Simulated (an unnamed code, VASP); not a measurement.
## TaWC2 in VASP and in the unnamed code

```
W Ta C
1.0
     1.54042    0.90751    5.10162
    -1.54042    0.90751    5.10162
     0.00000   -1.81502    5.10162
W Ta C
1 1 2
Direct
  0.00000 0.00000 0.00000
  0.50000 0.50000 0.50000
  0.25093 0.25093 0.25093
  0.74907 0.74907 0.74907
```

Change from the starting cell: strain = -0.02.

Alike in both runs: task single point; functional PBE; k mesh 7 × 7 × 7; occupations fermi-dirac, width 0.05 eV; no spin polarisation.

|  | VASP | unnamed code |
| --- | --- | --- |
| version | VASP 6.6.1 | unnamed code |
| potentials or method | VASP PAW PBE potentials, release 64 (W_sv, Ta_pv, C) | unnamed-code PAW |
| plane-wave cutoff (eV) | 520 | 420 |
| valence electrons in the cell | 33 | 35 |

VASP gave:

```
gap on the k mesh at the Fermi level (eV)       : none
pressure (GPa)                                  : 5.5
largest component of the traceless stress (GPa) : 5.86
rms of the force components (eV/Å)              : 0.016
```

Problem. Estimate the unnamed code's values.

Solution. gap on the k mesh at the Fermi level (eV): none; pressure (GPa): 4.6; largest component of the traceless stress (GPa): 5.86; rms of the force components (eV/Å): 0.013.

Atom by atom the forces differ by 0.003 eV/Å (rms over components). A gap of «none» marks a metal or a gap that the smearing closes. With one functional, cell and mesh, what is left measures potentials, basis and numerics. The two sets of potentials don't hold the same shells in valence.

Caveats: the pressure holds a Pulay correction of +0.3 GPa for the finite cutoff (unnamed code). The runs have no spin-orbit coupling, so splittings on Ta, W are missing.

Cost of the runs:

- unnamed code: 1.9 s of wall time on 2 threads of an Intel Xeon 6975P-C (Granite Rapids), started by `dft run input.yaml --threads 2 --pin off --max-ram 5632MiB --backend cpu --events-out ev --progress --plain --runs-dir out`.

Each time is that of a single run on a shared host, so it is rough. A time includes anything else that the run computed. The unnamed code was a development build.
